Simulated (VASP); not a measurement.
# What goes wrong when the modes of LaS are computed with a bad input

Some phonon runs on LaS get a fault in the input on purpose. Which of them show, and how? The starting structure is a measured crystal structure from the Crystallography Open Database.

Program: VASP 6.6.1. Level of theory: Kohn-Sham DFT with plane waves and PAW; LDA. Results are calculated unless marked as measured.

### Step 1. The structure

It takes space group Fm-3m (No. 225, cubic). The conventional cell has a = 5.854 Å, b = 5.854 Å, c = 5.854 Å, α = 90.00°, β = 90.00°, γ = 90.00°. La has 6 S at 2.93 Å nearest. Nearest to S lie 6 La at 2.93 Å. Farther neighbours and most contacts between anions are not listed.

As a file:

```xyz
2
Lattice="0.0000 2.9270 2.9270 2.9270 0.0000 2.9270 2.9270 2.9270 0.0000" Properties=species:S:1:pos:R:3 pbc="T T T"
La    0.0000    0.0000    0.0000
S     2.9270    2.9270    2.9270
```

### Step 2. Reference modes

The cell comes from a relaxation at this level, not shown (47.94 Å³).

The input, INCAR:

```
SYSTEM = LaS
PREC = Accurate
ENCUT = 450
EDIFF = 1E-08
NELM = 100
ISMEAR = 1
SIGMA = 0.15
LREAL = .FALSE.
ALGO = Normal
GGA = CA
NBANDS = 14
LORBIT = 11
LWAVE = .FALSE.
LCHARG = .FALSE.
KPAR = 2
IBRION = 8
ISIF = 2
```

The input, POSCAR:

```
LaS
1.0
    0.0000000000      2.8832253057      2.8832253057
    2.8832253057      0.0000000000      2.8832253057
    2.8832253057      2.8832253057      0.0000000000
La S
1 1
Direct
    0.0000000000      0.0000000000      0.0000000000
    0.5000000000      0.5000000000      0.5000000000
```

The input, KPOINTS:

```
Automatic mesh
0
Gamma
10 10 10
0 0 0
```

The projector-augmented-wave data sets are La and S (LDA family, release 64).

Launch:

```bash
$ mpirun -np 2 vasp_std
```

The log of the run:

```text
[banner, memory and clock lines left out]
running    2 mpi-ranks, on    1 nodes
 distrk:  each k-point on    1 cores,    2 groups
 distr:  one band on    1 cores,    1 groups

 POSCAR found type information on POSCAR LaS
 POSCAR found :  2 types and       2 ions
 LDA part: xc-table for (Slater(with rela. corr.)+CA(PZ))
 , standard interpolation
 POSCAR, INCAR and KPOINTS ok, starting setup
 FFT: planning ... GRIDC
 FFT: planning ... GRID_SOFT
 FFT: planning ... GRID
 WAVECAR not read
 entering main loop
       N       E                     dE             d eps       ncg     rms          rms(c)
DAV:   1     0.132912649874E+03    0.13291E+03   -0.56437E+03  1324   0.142E+03
DAV:   2     0.164850554665E+01   -0.13126E+03   -0.12501E+03  1684   0.231E+02
DAV:   3    -0.140382280417E+02   -0.15687E+02   -0.14883E+02  2008   0.100E+02
DAV:   4    -0.149593715978E+02   -0.92114E+00   -0.86987E+00  2284   0.219E+01
DAV:   5    -0.150183896720E+02   -0.59018E-01   -0.58335E-01  2004   0.461E+00    0.533E+00
DAV:   6    -0.148379202016E+02    0.18047E+00   -0.50308E-01  2000   0.343E+00    0.363E+00
DAV:   7    -0.148135851785E+02    0.24335E-01   -0.10830E-01  2316   0.226E+00    0.157E+00
DAV:   8    -0.148106390089E+02    0.29462E-02   -0.18812E-02  2244   0.113E+00    0.289E-01
DAV:   9    -0.148100484225E+02    0.59059E-03   -0.39248E-03  2256   0.562E-01    0.923E-02
DAV:  10    -0.148100258497E+02    0.22573E-04   -0.37632E-04  2202   0.143E-01    0.344E-02
DAV:  11    -0.148100252243E+02    0.62544E-06   -0.25873E-05  2148   0.443E-02    0.178E-02
DAV:  12    -0.148100247819E+02    0.44234E-06   -0.44125E-06  2468   0.194E-02    0.448E-03
DAV:  13    -0.148100247603E+02    0.21621E-07   -0.52323E-07  2158   0.504E-03    0.225E-03
DAV:  14    -0.148100247643E+02   -0.40159E-08   -0.29873E-08  1884   0.137E-03
   1 F= -.14810025E+02 E0= -.14810565E+02  d E =0.161955E-02
 Linear response reoptimize wavefunctions to high precision
DAV:   1    -0.148100247641E+02    0.19509E-09   -0.58922E-09  2208   0.814E-04
DAV:   2    -0.148100247641E+02    0.26830E-10   -0.19736E-10  1384   0.129E-04
 Linear response DOF=           2
 Linear response progress:
  Degree of freedom:   1/  2
       N       E                     dE             d eps       ncg     rms          rms(c)
RMM:   1    -0.255848201536E+00   -0.25585E+00   -0.47393E-01  4855   0.245E+01
RMM:   2    -0.247584508190E+00    0.82637E-02   -0.86686E-02  4813   0.302E+00    0.105E-01
RMM:   3    -0.249554774108E+00   -0.19703E-02   -0.30536E-02  6232   0.123E+00    0.681E-02
RMM:   4    -0.250873716537E+00   -0.13189E-02   -0.92814E-03  7032   0.504E-01    0.646E-02
RMM:   5    -0.252106221414E+00   -0.12325E-02   -0.18304E-03  6425   0.280E-01    0.221E-02
RMM:   6    -0.252381446569E+00   -0.27523E-03   -0.92736E-04  7473   0.139E-01    0.161E-02
RMM:   7    -0.252455914338E+00   -0.74468E-04   -0.38472E-04  6921   0.927E-02    0.104E-02
RMM:   8    -0.252659886143E+00   -0.20397E-03   -0.10596E-04  6795   0.645E-02    0.484E-03
RMM:   9    -0.252780442220E+00   -0.12056E-03   -0.63583E-05  7376   0.395E-02    0.319E-03
RMM:  10    -0.252731618506E+00    0.48824E-04   -0.30466E-05  6884   0.261E-02    0.237E-03
RMM:  11    -0.252757585409E+00   -0.25967E-04   -0.15759E-05  7302   0.159E-02    0.522E-04
RMM:  12    -0.252758859834E+00   -0.12744E-05   -0.98551E-06  7065   0.117E-02    0.281E-04
RMM:  13    -0.252750790043E+00    0.80698E-05   -0.88359E-06  7028   0.896E-03    0.110E-03
RMM:  14    -0.252756536301E+00   -0.57463E-05   -0.66404E-06  7080   0.738E-03    0.716E-04
[...]
RMM:  22    -0.252769232423E+00   -0.85364E-07   -0.68477E-07  7259   0.457E-03    0.275E-05
RMM:  23    -0.252769041197E+00    0.19123E-06   -0.56511E-07  7088   0.454E-03    0.588E-05
RMM:  24    -0.252769053765E+00   -0.12568E-07   -0.50679E-07  7191   0.448E-03    0.689E-05
RMM:  25    -0.252769075250E+00   -0.21485E-07   -0.49848E-07  7118   0.446E-03    0.744E-05
RMM:  26    -0.252769016634E+00    0.58616E-07   -0.37214E-07  7196   0.444E-03    0.861E-05
RMM:  27    -0.252769031078E+00   -0.14444E-07   -0.34749E-07  7167   0.443E-03    0.898E-05
RMM:  28    -0.252769023229E+00    0.78492E-08   -0.31433E-07  7164   0.441E-03    0.950E-05
RMM:  29    -0.252769020740E+00    0.24887E-08   -0.26783E-07  7198   0.440E-03    0.983E-05
 first order change of Fermi-energy  -0.18335E-03
 force on displaced ion       1 direction 1 :  -7.281   0.000   0.000
 Linear response progress:
  Degree of freedom:   2/  2
       N       E                     dE             d eps       ncg     rms          rms(c)
RMM:   1    -0.117814275409E+00   -0.11781E+00   -0.88225E-02  7131   0.197E+00
RMM:   2    -0.106029707580E+00    0.11785E-01   -0.84574E-03  5018   0.875E-01    0.104E-01
RMM:   3    -0.106955887770E+00   -0.92618E-03   -0.21546E-03  6236   0.244E-01    0.420E-02
RMM:   4    -0.107612222242E+00   -0.65633E-03   -0.61075E-04  6123   0.137E-01    0.139E-02
RMM:   5    -0.107650051785E+00   -0.37830E-04   -0.17015E-04  7009   0.503E-02    0.143E-02
RMM:   6    -0.107653770460E+00   -0.37187E-05   -0.43736E-05  6783   0.291E-02    0.283E-03
RMM:   7    -0.107678049877E+00   -0.24279E-04   -0.13300E-05  6918   0.156E-02    0.105E-03
RMM:   8    -0.107685346277E+00   -0.72964E-05   -0.34244E-06  7012   0.938E-03    0.725E-04
RMM:   9    -0.107681074641E+00    0.42716E-05   -0.58882E-06  6925   0.607E-03    0.247E-04
RMM:  10    -0.107682373257E+00   -0.12986E-05   -0.63054E-06  7132   0.432E-03    0.149E-04
RMM:  11    -0.107682579823E+00   -0.20657E-06   -0.58807E-06  6903   0.342E-03    0.172E-04
RMM:  12    -0.107682923692E+00   -0.34387E-06   -0.46426E-06  6958   0.291E-03    0.482E-05
RMM:  13    -0.107682961401E+00   -0.37709E-07   -0.24619E-06  6921   0.259E-03    0.559E-05
RMM:  14    -0.107683089373E+00   -0.12797E-06   -0.18608E-06  6838   0.242E-03    0.107E-05
[...]
RMM:  18    -0.107683097085E+00    0.44294E-08   -0.63488E-07  6806   0.216E-03    0.509E-06
RMM:  19    -0.107683092701E+00    0.43838E-08   -0.44882E-07  6963   0.213E-03    0.951E-06
RMM:  20    -0.107683094585E+00   -0.18842E-08   -0.39468E-07  6898   0.212E-03    0.958E-06
RMM:  21    -0.107683103500E+00   -0.89144E-08   -0.31028E-07  7040   0.211E-03    0.640E-06
RMM:  22    -0.107683104307E+00   -0.80757E-09   -0.24493E-07  7093   0.210E-03    0.559E-06
RMM:  23    -0.107683106052E+00   -0.17445E-08   -0.19676E-07  6965   0.209E-03    0.567E-06
RMM:  24    -0.107683102959E+00    0.30923E-08   -0.20033E-07  6974   0.208E-03    0.887E-06
RMM:  25    -0.107683108078E+00   -0.51186E-08   -0.44646E-08  6957   0.208E-03    0.443E-06
 first order change of Fermi-energy  -0.83572E-05
 force on displaced ion       2 direction 1 :  -7.289   0.000   0.000
 Linear response finished
```

Wall time 5.1 min (2 MPI ranks of AMD EPYC 7R43, shared host); peak memory 0.52 GiB; 9.1 min of CPU time.

The logs omit lines about the potential files and the build; timing stands in the text.

From OUTCAR (step 2):

```text
ion  position               nearest neighbor table
   1  0.000  0.000  0.000-   2 2.88   2 2.88   2 2.88   2 2.88   2 2.88   2 2.88
   2  0.500  0.500  0.500-   1 2.88   1 2.88   1 2.88   1 2.88   1 2.88   1 2.88

  LATTYP: Found a face centered cubic cell.
 ALAT       =     5.7664506114

 Subroutine GETGRP returns: Found 48 space group operations
 (whereof 48 operations were pure point group operations)

The static configuration has the point symmetry O_h .

 Found     47 irreducible k-points:

   k-points           NKPTS =     47   k-points in BZ     NKDIM =     47   number of bands    NBANDS=     14

   dimension x,y,z NGX =    28 NGY =   28 NGZ =   28
   dimension x,y,z NGXF=    56 NGYF=   56 NGZF=   56

   ENCUT  =  450.0 eV  33.07 Ry    5.75 a.u.   7.05  7.05  7.05*2*pi/ulx,y,z

   NELECT =      17.0000    total number of electrons

 k-points in reciprocal lattice and weights: Automatic mesh
   0.00000000  0.00000000  0.00000000       0.001
   0.10000000  0.00000000  0.00000000       0.008
   0.20000000  0.00000000  0.00000000       0.008
   0.30000000  0.00000000  0.00000000       0.008
   0.40000000  0.00000000  0.00000000       0.008
   0.50000000  0.00000000  0.00000000       0.004
   0.10000000  0.10000000  0.00000000       0.006
   0.20000000  0.10000000  0.00000000       0.024
   0.30000000  0.10000000  0.00000000       0.024
[...]
-0.30000000  0.40000000  0.20000000       0.024
  -0.30000000  0.50000000  0.20000000       0.012

 average (electrostatic) potential at core
       1 -94.9496       2 -83.6548

  Total        0.0001885      0.0001885      0.0001885      0.0000000      0.0000000     -0.0000000
  in kB        0.0063007      0.0063007      0.0063007      0.0000000      0.0000000     -0.0000000
  external PRESSURE =       0.0063007 kB  Pullay stress =       0.0000000 kB

  energy-cutoff  :      450.00
  volume of cell :       47.94
      direct lattice vectors                 reciprocal lattice vectors
     0.000000000  2.883225306  2.883225306    -0.173416902  0.173416902  0.173416902
     2.883225306  0.000000000  2.883225306     0.173416902 -0.173416902  0.173416902
     2.883225306  2.883225306  0.000000000     0.173416902  0.173416902 -0.173416902

 POSITION                                       TOTAL-FORCE (eV/Angst)
 -----------------------------------------------------------------------------------
      0.00000      0.00000      0.00000         0.000000     -0.000000     -0.000000
      2.88323      2.88323      2.88323        -0.000000      0.000000      0.000000
 -----------------------------------------------------------------------------------
    total drift:                                0.000000      0.000000      0.000000

 Eigenvectors and eigenvalues of the dynamical matrix
 ----------------------------------------------------

   1 f  =    8.268299 THz    51.951254 2PiTHz  275.800762 cm-1    34.194921 meV
             X         Y         Z           dx          dy          dz
      0.000000  0.000000  0.000000     0.000000    0.432892    0.000000
      2.883225  2.883225  2.883225     0.000000   -0.901446    0.000000

   2 f  =    8.268299 THz    51.951254 2PiTHz  275.800762 cm-1    34.194921 meV
             X         Y         Z           dx          dy          dz
      0.000000  0.000000  0.000000    -0.432892    0.000000    0.000000
      2.883225  2.883225  2.883225     0.901446    0.000000    0.000000

   3 f  =    8.268299 THz    51.951254 2PiTHz  275.800762 cm-1    34.194921 meV
             X         Y         Z           dx          dy          dz
      0.000000  0.000000  0.000000     0.000000    0.000000   -0.432892
      2.883225  2.883225  2.883225     0.000000    0.000000    0.901446

   4 f/i=    0.001723 THz     0.010826 2PiTHz    0.057473 cm-1     0.007126 meV
             X         Y         Z           dx          dy          dz
      0.000000  0.000000  0.000000     0.000000   -0.901446    0.000000
      2.883225  2.883225  2.883225     0.000000   -0.432892    0.000000

   5 f/i=    0.001723 THz     0.010826 2PiTHz    0.057473 cm-1     0.007126 meV
             X         Y         Z           dx          dy          dz
      0.000000  0.000000  0.000000     0.901446    0.000000    0.000000
      2.883225  2.883225  2.883225     0.432892    0.000000    0.000000

   6 f/i=    0.001723 THz     0.010826 2PiTHz    0.057473 cm-1     0.007126 meV
             X         Y         Z           dx          dy          dz
      0.000000  0.000000  0.000000     0.000000    0.000000    0.901446
      2.883225  2.883225  2.883225     0.000000    0.000000    0.432892

 ELASTIC MODULI CONTR FROM IONIC RELAXATION (kBar)
 Direction    XX          YY          ZZ          XY          YZ          ZX
 --------------------------------------------------------------------------------
 XX           0.0000      0.0000      0.0000      0.0000      0.0000      0.0000
 YY           0.0000      0.0000      0.0000      0.0000      0.0000      0.0000
 ZZ           0.0000      0.0000      0.0000      0.0000      0.0000      0.0000
 XY           0.0000      0.0000      0.0000      0.0000      0.0000      0.0000
 YZ           0.0000      0.0000      0.0000      0.0000      0.0000      0.0000
 ZX           0.0000      0.0000      0.0000      0.0000      0.0000      0.0000
 --------------------------------------------------------------------------------
```

This run has no spin polarisation. Its electron count is odd, so without a moment it is a metal by construction. Energies printed during the response cycles are not total energies of the cell.

Reference: the zone-centre mode is T1u 275.8 cm⁻¹.

### Step 3. Modes with a cutoff far too low

A slip made on purpose: a cutoff far too low. Against step 2 the input has ENCUT = 140 (also changed: NELM).

INCAR: that of step 2 with these lines changed.

```diff
@@ -2,5 +2,5 @@
 PREC = Accurate
-ENCUT = 450
+ENCUT = 140
 EDIFF = 1E-08
-NELM = 100
+NELM = 60
 ISMEAR = 1
```

POSCAR is that of step 2.

KPOINTS is that of step 2.

Launch:

```bash
$ mpirun -np 2 vasp_std
```

The log of the run:

```text
[... set-up lines as in an earlier step ...]
 entering main loop
       N       E                     dE             d eps       ncg     rms          rms(c)
DAV:   1     0.607512958480E+02    0.60751E+02   -0.29951E+03  1316   0.394E+02
DAV:   2    -0.113048107504E+02   -0.72056E+02   -0.68576E+02  1762   0.142E+02
DAV:   3    -0.146159060568E+02   -0.33111E+01   -0.30524E+01  1780   0.329E+01
DAV:   4    -0.147182841229E+02   -0.10238E+00   -0.10228E+00  2078   0.547E+00
[...]
DAV:  12    -0.145421048661E+02    0.29988E-06   -0.68594E-07  1812   0.477E-03    0.669E-04
DAV:  13    -0.145421048536E+02    0.12484E-07   -0.23563E-08  1770   0.938E-04    0.603E-04
DAV:  14    -0.145421048538E+02   -0.14825E-09   -0.65761E-09  1378   0.551E-04
   1 F= -.14542105E+02 E0= -.14542823E+02  d E =0.215448E-02
 Linear response reoptimize wavefunctions to high precision
DAV:   1    -0.145421048500E+02    0.37817E-08   -0.12096E-09  1200   0.204E-04
DAV:   2    -0.145421048500E+02    0.40927E-11   -0.29173E-10   946   0.113E-04
 Linear response DOF=           2
 Linear response progress:
[...]
RMM:  15    -0.251721530395E+00    0.13395E-06   -0.19401E-08  6892   0.865E-05    0.957E-06
RMM:  16    -0.251721543453E+00   -0.13057E-07   -0.19721E-08  7311   0.738E-05    0.901E-06
RMM:  17    -0.251721551053E+00   -0.76007E-08   -0.13740E-08  6282   0.676E-05    0.102E-05
 first order change of Fermi-energy  -0.80906E-05
 force on displaced ion       1 direction 1 :  -5.674   0.000   0.000
 Linear response progress:
  Degree of freedom:   2/  2
       N       E                     dE             d eps       ncg     rms          rms(c)
RMM:   1    -0.105502035366E+00   -0.10550E+00    0.35854E-02  6566   0.147E+00
RMM:   2    -0.103517711410E+00    0.19843E-02   -0.77368E-03  5636   0.384E-01    0.202E-01
RMM:   3    -0.103982628620E+00   -0.46492E-03   -0.14576E-03  6078   0.124E-01    0.100E-01
RMM:   4    -0.104520931189E+00   -0.53830E-03   -0.23208E-04  5647   0.733E-02    0.290E-02
[...]
RMM:  13    -0.104550515576E+00   -0.29885E-07   -0.29166E-07  7246   0.735E-05    0.220E-05
RMM:  14    -0.104550517492E+00   -0.19166E-08   -0.20054E-07  7096   0.527E-05    0.123E-05
RMM:  15    -0.104550516107E+00    0.13855E-08   -0.70818E-08  6517   0.445E-05    0.263E-06
 first order change of Fermi-energy  -0.42574E-04
 force on displaced ion       2 direction 1 :  -5.650   0.000   0.000
 Linear response finished
```

Elapsed: 31 s, on 2 MPI ranks; peak memory 0.21 GiB; 59 s of CPU time.

From OUTCAR (step 3):

```text
  Total       -7.7846308     -7.7846308     -7.7846308     -0.0000000     -0.0000000      0.0000000
  in kB     -260.1853651   -260.1853651   -260.1853651     -0.0000000     -0.0000000      0.0000000
  external PRESSURE =    -260.1853651 kB  Pullay stress =       0.0000000 kB

 POSITION                                       TOTAL-FORCE (eV/Angst)
 -----------------------------------------------------------------------------------
      0.00000      0.00000      0.00000        -0.000000     -0.000000     -0.000000
      2.88323      2.88323      2.88323         0.000000      0.000000      0.000000
 -----------------------------------------------------------------------------------
    total drift:                                0.000000     -0.000000      0.000000

[... 1 part as in an earlier step ...]

[... 1 further part left out ...]
```

With a cutoff far too low the mode is T1u 242.9 cm⁻¹, -32.9 cm⁻¹ from the reference.

(Part 1 of 2 ends here.)

[Lines on the potential files, build, host, timing and source positions are cut from VASP's logs without a mark.]

[Logs are printed without paths, hosts, clocks, repeated set-up lines and the standing remarks that a program may print on its own settings, such as how far it seeks lower states.]

[Hosts, paths, dates, database ids (printed as entryN), source tags and the programs' standing remarks are cut or masked in the printed files.]
